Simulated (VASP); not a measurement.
The system is Sb2Ru.

```xyz
6
Lattice="5.9564 0.0000 0.0000 0.0000 6.6606 0.0000 0.0000 0.0000 3.1761" Properties=species:S:1:pos:R:3 pbc="T T T"
Sb    1.0867    2.3782    3.1761
Sb    4.8698    4.2824    0.0000
Sb    4.0649    0.9521    1.5880
Sb    1.8915    5.7085    1.5880
Ru    0.0000    0.0000    0.0000
Ru    2.9782    3.3303    1.5880
```

Base run:

```yaml
Program: VASP 6.6.1
Functional: r2SCAN
Potentials_or_basis: VASP PAW PBE potentials, release 64 (Sb, Ru_pv)
Cutoff: 520 eV
k_mesh: 6 × 6 × 12
Occupations: methfessel-paxton, width 0.1 eV
Spin: no spin polarisation
```

Its results: pressure 3.1 GPa; largest force 0.131 eV/Å.

The run is repeated on the same cell with these changes: functional from r2SCAN to PBE. What comes out?

Pressure 4.9 GPa; largest force 0.090 eV/Å.

Caveats: the PAW data sets were made with another functional, which shifts forces and pressure a little (some runs).

Wall times with 6 atoms in the input: PBE band structure, 5 min; r2SCAN band structure, 21 min. They ran on 2 MPI ranks of AMD EPYC 9R45 (Zen 5). Launch command: `mpirun -np 2 vasp_std > vasp.out`. Each time covers all that its run computed. The hosts were shared with other jobs.
